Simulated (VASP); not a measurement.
BeCo, 2 atoms in the cell. Symmetry: Pm-3m, No. 221, cubic system. The conventional cell has a = 2.593 Å, b = 2.593 Å, c = 2.593 Å, α = 90.00°, β = 90.00°, γ = 90.00°. Around Be (site symmetry m-3m) lie 8 Co at 2.25 Å. Around Co (site symmetry m-3m) lie 8 Be at 2.25 Å. 

```yaml
Program: VASP 6.6.1
Task: single point
Functional: PBE
Potentials_or_basis: VASP PAW PBE potentials, release 64 (Be, Co)
Cutoff: 520 eV
k_mesh: 16 × 16 × 16
Occupations: gaussian, width 0.1 eV
Spin: collinear spin, typed start
Starting_moments: "[0.0, 0.47] μB"
Dipole_correction: no
Further_INCAR_settings: ALGO = Fast; EDIFF = 1e-07; NBANDS = 16
```

Potentials or basis: VASP PAW PBE potentials, release 64 (Be, Co).

Command:

```bash
$ cat potpaw_PBE.64/Be/POTCAR potpaw_PBE.64/Co/POTCAR > POTCAR
$ mpirun -np 1 vasp_std > vasp.out
```

Hardware: 1 thread of Intel(R) Xeon(R) Platinum 8559C (Emerald Rapids), with other jobs on the host.

Task: How long does it take, and how much memory?

Result: It took 49 s on 1 thread of Intel(R) Xeon(R) Platinum 8559C (Emerald Rapids), on a shared host, peak memory 0.18 GiB. Counts: scf iterations 16, k points 165.
